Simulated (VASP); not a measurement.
# IrRu (P-6m2) in VASP: notebook

IrRu is run at these levels: r2SCAN; tasks: single point.

Everything below comes from runs of VASP 6.6.1. Logs are shortened: lines on timing, memory, paths and dates and some standing lists are left out, and cuts for length are marked.

## 1. The cell of the first run

Symmetry: P-6m2, No. 187, hexagonal system. The conventional cell has a = 2.725 Å, b = 2.725 Å, c = 4.331 Å, α = 90.00°, β = 90.00°, γ = 120.00°. Within 3.5 Å of Ru (site symmetry -6m2) lie 6 Ir at 2.68 Å and 6 Ru at 2.72 Å. Within 3.5 Å of Ir (site symmetry -6m2) lie 6 Ru at 2.68 Å and 6 Ir at 2.72 Å.

## 2. Single point, r2SCAN

File POSCAR:

```
IrRu
1.0
    2.7249110840      0.0000000000      0.0000000000
   -1.3624555420      2.3598422218      0.0000000000
    0.0000000000      0.0000000000      4.3306976446
Ru Ir
1 1
Direct
    0.6666666667      0.3333333333      0.0000000000
    0.0000000000      0.0000000000      0.5000000000
```

File INCAR.step1:

```
PREC = Accurate ; ENCUT = 660
ISMEAR = 0 ; SIGMA = 0.1
LREAL = False ; LASPH = True
NELM = 120 ; NBANDS = 24
GGA = PE ; ALGO = Normal
EDIFF = 1E-5 ; LWAVE = True
LCHARG = False ; GGA_COMPAT = False
```

File INCAR.step2:

```
PREC = Accurate ; ENCUT = 660
EDIFF = 1E-6 ; ISMEAR = 0
SIGMA = 0.1 ; LREAL = False
LASPH = True ; NELM = 120
ALGO = Normal ; ISIF = 2
LWAVE = False ; LCHARG = True
METAGGA = R2SCAN ; LMIXTAU = True
LELF = True ; LVHAR = True
NBANDS = 24 ; ISTART = 1
GGA_COMPAT = False
```

File KPOINTS:

```
regular mesh
0
Gamma
  12 12 6
```

Potentials or basis: VASP PAW PBE potentials, release 64 (Ru_sv, Ir_sv_GW).

Run with:

```bash
cat potpaw_PBE.64/Ru_sv/POTCAR potpaw_PBE.64/Ir_sv_GW/POTCAR > POTCAR
cp INCAR.step1 INCAR
mpirun -np 1 vasp_std > vasp.out
cp INCAR.step2 INCAR
mpirun -np 1 vasp_std > vasp.out
```

OUTCAR:

```text
PREC = Accurate
   ENCUT = 660
   EDIFF = 1E-6
   ISMEAR = 0
   LREAL = False
   LASPH = True
   NELM = 120
   ISIF = 2
   METAGGA = R2SCAN
   ISTART = 1

 ion  position               nearest neighbor table
   1  0.667  0.333  0.000-   2 2.68   2 2.68   2 2.68   2 2.68   2 2.68   2 2.68
   2  0.000  0.000  0.500-   1 2.68   1 2.68   1 2.68   1 2.68   1 2.68   1 2.68

  LATTYP: Found a hexagonal cell.
 ALAT       =     2.7249110840
 C/A-ratio  =     1.5892987004

  Lattice vectors:

 A1 = (   2.7249110840,   0.0000000000,   0.0000000000)
 A2 = (  -1.3624555420,   2.3598422218,   0.0000000000)
 A3 = (   0.0000000000,   0.0000000000,   4.3306976446)

Analysis of symmetry for initial positions (statically):
=====================================================================
 Subroutine PRICEL returns:
 Original cell was already a primitive cell.

 Routine SETGRP: Setting up the symmetry group for a
 hexagonal supercell.

 Subroutine GETGRP returns: Found 12 space group operations
 (whereof 12 operations were pure point group operations)
 out of a pool of 24 trial point group operations.

The static configuration has the point symmetry D_3h.

Analysis of symmetry for dynamics (positions and initial velocities):
=====================================================================
 Subroutine PRICEL returns:
 Original cell was already a primitive cell.

 Routine SETGRP: Setting up the symmetry group for a
 hexagonal supercell.

 Subroutine GETGRP returns: Found 12 space group operations
 (whereof 12 operations were pure point group operations)
 out of a pool of 24 trial point group operations.

The dynamic configuration has the point symmetry D_3h.

 Subroutine INISYM returns: Found 12 space group operations
 (whereof 12 operations are pure point group operations),
 and found     1 'primitive' translations

----------------------------------------------------------------------------------------

                                     Primitive cell

  volume of cell :      27.8479

  direct lattice vectors                    reciprocal lattice vectors
     2.724911084  0.000000000  0.000000000     0.366984452  0.211878572  0.000000000
    -1.362455542  2.359842222  0.000000000     0.000000000  0.423757144  0.000000000
     0.000000000  0.000000000  4.330697645     0.000000000  0.000000000  0.230909678

  length of vectors
     2.724911084  2.724911084  4.330697645     0.423757144  0.423757144  0.230909678

  position of ions in fractional coordinates (direct lattice)
     0.666666667  0.333333333  0.000000000
     0.000000000  0.000000000  0.500000000

  ion indices of the primitive-cell ions
   primitive index   ion index
                 1           1
                 2           2

----------------------------------------------------------------------------------------

 KPOINTS: regular mesh

Automatic generation of k-mesh.
 Grid dimensions read from file:
 generate k-points for:   12   12    6

 Generating k-lattice:

  Cartesian coordinates                     Fractional coordinates (reciprocal lattice)
     0.030582038  0.017656548  0.000000000     0.083333333  0.000000000  0.000000000
     0.000000000  0.035313095  0.000000000     0.000000000  0.083333333  0.000000000
     0.000000000  0.000000000  0.038484946     0.000000000  0.000000000  0.166666667

  Length of vectors
     0.035313095  0.035313095  0.038484946

  Shift w.r.t. Gamma in fractional coordinates (k-lattice)
     0.000000000  0.000000000  0.000000000

 Subroutine IBZKPT returns following result:
 ===========================================

 Found     76 irreducible k-points:

 Following reciprocal coordinates:
            Coordinates               Weight
  0.000000  0.000000  0.000000      1.000000
  0.083333  0.000000  0.000000      6.000000
  0.166667  0.000000  0.000000      6.000000
  0.250000  0.000000  0.000000      6.000000
  0.333333  0.000000  0.000000      6.000000
  0.416667  0.000000  0.000000      6.000000
[... 16 lines left out ...]
  0.250000  0.000000  0.166667     12.000000
  0.333333  0.000000  0.166667     12.000000
 [... further k-points ...]
   k-points           NKPTS =     76   k-points in BZ     NKDIM =     76   number of bands    NBANDS=     24
   number of dos      NEDOS =    301   number of ions     NIONS =      2
   total plane-waves  NPLWV =  20736
   dimension x,y,z NGX =    24 NGY =   24 NGZ =   36
   dimension x,y,z NGXF=    48 NGYF=   48 NGZF=   72
   ions per type =               1   1
   NGX,Y,Z   is equivalent  to a cutoff of  14.64, 14.64, 13.82 a.u.
   NGXF,Y,Z  is equivalent  to a cutoff of  29.28, 29.28, 27.64 a.u.
 SYSTEM =  unknown system
   PREC   = accura    normal or accurate (medium, high low for compatibility)
   ISTART =      1    job   : 0-new  1-cont  2-samecut
   ICHARG =      0    charge: 1-file 2-atom 10-const
   ISPIN  =      1    spin polarized calculation?
   LNONCOLLINEAR =      F non collinear calculations
   LSORBIT =      F    spin-orbit coupling
   LASPH  =      T    aspherical Exc in radial PAW
   ENCUT  =  660.0 eV  48.51 Ry    6.96 a.u.   5.71  5.71  9.07*2*pi/ulx,y,z
   NELM   =    120;   NELMIN=  2; NELMDL=  0     # of ELM steps
   EDIFF  = 0.1E-05   stopping-criterion for ELM
   LREAL  =      F    real-space projection
   EDIFFG = 0.1E-04   stopping-criterion for IOM
   NSW    =      0    number of steps for IOM
   IBRION =     -1    ionic relax: 0-MD 1-quasi-New 2-CG
   NFREE  =      0    steps in history (QN), initial steepest desc. (CG)
   ISIF   =      2    stress and relaxation
   ISYM   =      2    0-nonsym 1-usesym 2-fastsym
   POTIM  = 0.5000    time-step for ionic-motion
   TEBEG  =    0.0;   TEEND  =   0.0 temperature during run
   PSTRESS=    0.0 pullay stress
   NELECT =      33.0000    total number of electrons
   NUPDOWN=      -1.0000    fix difference up-down
   EMIN   =  10.00;   EMAX   =-10.00  energy-range for DOS
   EFERMI =   0.00;   METHOD = LEGACY
   ISMEAR =     0;   SIGMA  =   0.10  broadening in eV -4-tet -1-fermi 0-gaus
   EFERMI_NEDOS =   21; number of points for ismear=-14 and -15
   IALGO  =     38    algorithm
   IMIX   =      4    mixing-type and parameters
     AMIX     =   0.40;   BMIX     =  1.00
     AMIX_MAG =   1.60;   BMIX_MAG =  1.00
  volume/ion in A,a.u.               =      13.92        93.96
  Fermi-wavevector in a.u.,A,eV,Ry     =   1.732401  3.273763 40.833984  3.001213
  Thomas-Fermi vector in A             =   2.806584
   LORBIT       =      0    0 simple, 1 ext, 2 COOP (PROOUT), +10 PAW based schemes
   METAGGA = R2SCAN    functional components
   LHFCALC =     F    Hartree Fock is set to
   AEXX    =    0.0000 exact exchange contribution
   IVDW    =     0    specifies the selected vdW correction
   LEPSILON=     F    determine dielectric tensor
   LRPA    =     F    only Hartree local field effects (RPA)
 non-spin polarized calculation
 Gauss-broadening in eV      SIGMA  =   0.10
  energy-cutoff  :      660.00
  volume of cell :       27.85
 maximum number of plane-waves:      1092
 NGX is ok and might be reduce to    24
   NGX = 11   NGY = 11   NGZ = 19

 number of electron      32.9999999 magnetization

 Free energy of the ion-electron system (eV)
  ---------------------------------------------------
  ext. energy  EPLUGINS =         0.00000000
  ---------------------------------------------------
  free energy    TOTEN  =       -78.43980607 eV

  energy without entropy =      -78.42785987  energy(sigma->0) =      -78.43383297

 E-fermi :  13.8989     XC(G=0): -15.6954

 val. band max:       13.8941373265   @ k =   0.3333   0.0000   0.3333
 cond. band min:      13.8993300897   @ k =   0.1667   0.1667   0.1667
 fundamental gap:      0.0051927632
 Fermi energy:        13.8988753152

 k-point     1 :       0.0000    0.0000    0.0000
  band No.  band energies     occupation
      1     -81.2450      2.00000
      2     -61.5552      2.00000
      3     -37.5162      2.00000
      4     -37.1339      2.00000
      5     -37.1339      2.00000
      6     -30.8030      2.00000
[... 16 lines left out ...]
     23      31.2126      0.00000
     24      32.0837      0.00000

 k-point     2 :       0.0833    0.0000    0.0000
  band No.  band energies     occupation
      1     -81.2418      2.00000
      2     -61.5482      2.00000
      3     -37.5087      2.00000
      4     -37.1765      2.00000
      5     -37.1442      2.00000
      6     -30.7989      2.00000
[... 16 lines left out ...]
     23      31.5318      0.00000
     24      32.4561      0.00000

 k-point     3 :       0.1667    0.0000    0.0000
  band No.  band energies     occupation
      1     -81.2331      2.00000
      2     -61.5289      2.00000
      3     -37.4882      2.00000
      4     -37.2921      2.00000
      5     -37.1721      2.00000
      6     -30.7877      2.00000
[... 16 lines left out ...]
     23      31.9867      0.00000
     24      32.5217      0.00000

 k-point     4 :       0.2500    0.0000    0.0000
  band No.  band energies     occupation
      1     -81.2212      2.00000
      2     -61.5024      2.00000
      3     -37.4601      2.00000
      4     -37.4478      2.00000
      5     -37.2102      2.00000
      6     -30.7723      2.00000
[... 16 lines left out ...]
     23      30.7008      0.00000
     24      30.9250      0.00000

 k-point     5 :       0.3333    0.0000    0.0000
  band No.  band energies     occupation
      1     -81.2095      2.00000
      2     -61.4758      2.00000
      3     -37.6011      2.00000
      4     -37.4320      2.00000
      5     -37.2480      2.00000
      6     -30.8876      2.00000
[... 16 lines left out ...]
     23      28.7447      0.00000
     24      29.3933      0.00000

 k-point     6 :       0.4167    0.0000    0.0000
  band No.  band energies     occupation
      1     -81.2009      2.00000
      2     -61.4562      2.00000
      3     -37.7118      2.00000
      4     -37.4114      2.00000
      5     -37.2756      2.00000
      6     -31.0200      2.00000
[... 16 lines left out ...]
     23      27.0445      0.00000
     24      28.5504      0.00000
[... 379 lines left out ...]
 k-point    21 :       0.0833    0.0000    0.1667
  band No.  band energies     occupation
      1     -81.2417      2.00000
      2     -61.5484      2.00000
      3     -37.5013      2.00000
      4     -37.1765      2.00000
      5     -37.1440      2.00000
      6     -30.8123      2.00000
[... 16 lines left out ...]
     23      31.4990      0.00000
     24      32.6581      0.00000

 k-point    22 :       0.1667    0.0000    0.1667
  band No.  band energies     occupation
      1     -81.2331      2.00000
      2     -61.5291      2.00000
      3     -37.4827      2.00000
      4     -37.2925      2.00000
      5     -37.1719      2.00000
      6     -30.7979      2.00000
[... 16 lines left out ...]
     23      31.5848      0.00000
     24      32.0252      0.00000

 k-point    23 :       0.2500    0.0000    0.1667
  band No.  band energies     occupation
      1     -81.2213      2.00000
      2     -61.5025      2.00000
      3     -37.4592      2.00000
      4     -37.4467      2.00000
      5     -37.2099      2.00000
      6     -30.7790      2.00000
[... 16 lines left out ...]
     23      30.7453      0.00000
     24      31.3647      0.00000

 k-point    24 :       0.3333    0.0000    0.1667
  band No.  band energies     occupation
      1     -81.2095      2.00000
      2     -61.4758      2.00000
      3     -37.6029      2.00000
      4     -37.4311      2.00000
      5     -37.2477      2.00000
      6     -30.8850      2.00000
[... 16 lines left out ...]
     23      29.3721      0.00000
     24      29.5479      0.00000

 [... further k-points ...]

------------------------ aborting loop because EDIFF is reached ----------------------------------------

  FORCE on cell =-STRESS in cart. coord.  units (eV):
  Direction    XX          YY          ZZ          XY          YZ          ZX
  --------------------------------------------------------------------------------------
  -------------------------------------------------------------------------------------
  Total       -0.3456339     -0.3456339     -0.3613558      0.0000000      0.0000000      0.0000000
  in kB      -19.8853714    -19.8853714    -20.7899040      0.0000000      0.0000000      0.0000000
  external PRESSURE =     -20.1868822 kB  Pullay stress =       0.0000000 kB

 VOLUME and BASIS-vectors are now :
 -----------------------------------------------------------------------------
  energy-cutoff  :      660.00
  volume of cell :       27.85
      direct lattice vectors                 reciprocal lattice vectors
     2.724911084  0.000000000  0.000000000     0.366984452  0.211878572  0.000000000
    -1.362455542  2.359842222  0.000000000     0.000000000  0.423757144  0.000000000
     0.000000000  0.000000000  4.330697645     0.000000000  0.000000000  0.230909678

 POSITION                                       TOTAL-FORCE (eV/Angst)
 -----------------------------------------------------------------------------------
      1.36246      0.78661      0.00000         0.000000      0.000000      0.000000
      0.00000      0.00000      2.16535        -0.000000      0.000000      0.000000
 -----------------------------------------------------------------------------------
    total drift:                               -0.000000      0.000000      0.000000

  FREE ENERGIE OF THE ION-ELECTRON SYSTEM (eV)
  ---------------------------------------------------
  free  energy   TOTEN  =       -78.4398060740 eV

  energy  without entropy=      -78.4278598729  energy(sigma->0) =      -78.43383297
```

It took 12 min on 1 thread of AMD EPYC 7R43 (Zen 3), shared host; peak memory 0.2 GiB.

Results:

```yaml
Free_energy: -78.4398 eV
Pressure: -2.0 GPa
Band_gap_on_the_k_mesh: zero (an odd number of electrons rules out a gap without spin polarisation)
```

Stress tensor (GPa, compression positive):
```
-1.99  0.00  0.00
 0.00 -1.99  0.00
 0.00  0.00 -2.08
```

Levels at points of the mesh, in eV from the Fermi level:
```
           k point  band 14  band 15  band 16  band 17  band 18  band 19
(0.00, 0.00, 0.00)    -2.45    -2.45    -2.19    -2.19     0.23     0.67
(0.50, 0.00, 0.00)    -2.84    -2.35     0.86     1.43     1.47     3.47
(0.00, 0.00, 0.50)    -3.42    -3.28    -3.28    -0.20    -0.20     0.11
(0.50, 0.00, 0.50)    -1.46    -0.61    -0.13     1.02     1.41     2.39
```

Caveat: the PAW data sets were made with another functional, which shifts forces and pressure a little; spin-orbit coupling is left out, which moves the levels of the heavy elements.

## 3. Single point, r2SCAN

POSCAR, as its differences from that of step 2:

```diff
@@ -8,3 +8,3 @@
 Direct
-    0.6666666667      0.3333333333      0.0000000000
+    0.6666666700      0.3333333300      0.0000000000
     0.0000000000      0.0000000000      0.5000000000
```

File INCAR.step1:

```
SYSTEM = IrRu
PREC = Accurate
ENCUT = 660
ISMEAR = 0
SIGMA = 0.1
LREAL = .FALSE.
LASPH = .TRUE.
NELM = 120
NBANDS = 24
GGA = PE
ALGO = Normal
EDIFF = 1E-5
LWAVE = .TRUE.
LCHARG = .FALSE.
GGA_COMPAT = .FALSE.
```

File INCAR.step2:

```
SYSTEM = IrRu
PREC = Accurate
ENCUT = 660
EDIFF = 1E-6
ISMEAR = 0
SIGMA = 0.1
LREAL = .FALSE.
LASPH = .TRUE.
NELM = 120
ALGO = Normal
ISIF = 2
LWAVE = .FALSE.
LCHARG = .TRUE.
METAGGA = R2SCAN
LMIXTAU = .TRUE.
LELF = .TRUE.
LVHAR = .TRUE.
NBANDS = 24
ISTART = 1
GGA_COMPAT = .FALSE.
```

File KPOINTS:

```
regular mesh
0
G
  18 18 10
  0 0 0
```

Potentials or basis: VASP PAW PBE potentials, release 64 (Ru_sv, Ir_sv_GW).

Run with:

```bash
cat potpaw_PBE.64/Ru_sv/POTCAR potpaw_PBE.64/Ir_sv_GW/POTCAR > POTCAR
cp INCAR.step1 INCAR
mpirun -np 1 vasp_std > vasp.out
cp INCAR.step2 INCAR
mpirun -np 1 vasp_std > vasp.out
```

It took 4.1 min on 1 thread of Intel Xeon 6975P-C (Granite Rapids), shared host; peak memory 0.35 GiB.

It converged, with:

```yaml
Free_energy: -78.4413 eV
Pressure: -2.0 GPa
Band_gap_on_the_k_mesh: zero (an odd number of electrons rules out a gap without spin polarisation)
```

Stress tensor (GPa, compression positive):
```
-2.30  0.00  0.00
 0.00 -2.30  0.00
 0.00  0.00 -1.53
```

Levels at points of the mesh, in eV from the Fermi level:
```
           k point  band 14  band 15  band 16  band 17  band 18  band 19
(0.00, 0.00, 0.00)    -2.46    -2.46    -2.20    -2.20     0.23     0.67
(0.50, 0.00, 0.00)    -2.85    -2.36     0.85     1.43     1.47     3.46
(0.00, 0.00, 0.50)    -3.43    -3.29    -3.29    -0.21    -0.21     0.10
(0.50, 0.00, 0.50)    -1.46    -0.62    -0.13     1.00     1.42     2.38
```

Caveat: the PAW data sets were made with another functional, which shifts forces and pressure a little; spin-orbit coupling is left out, which moves the levels of the heavy elements.

[end of part 1 of 2]
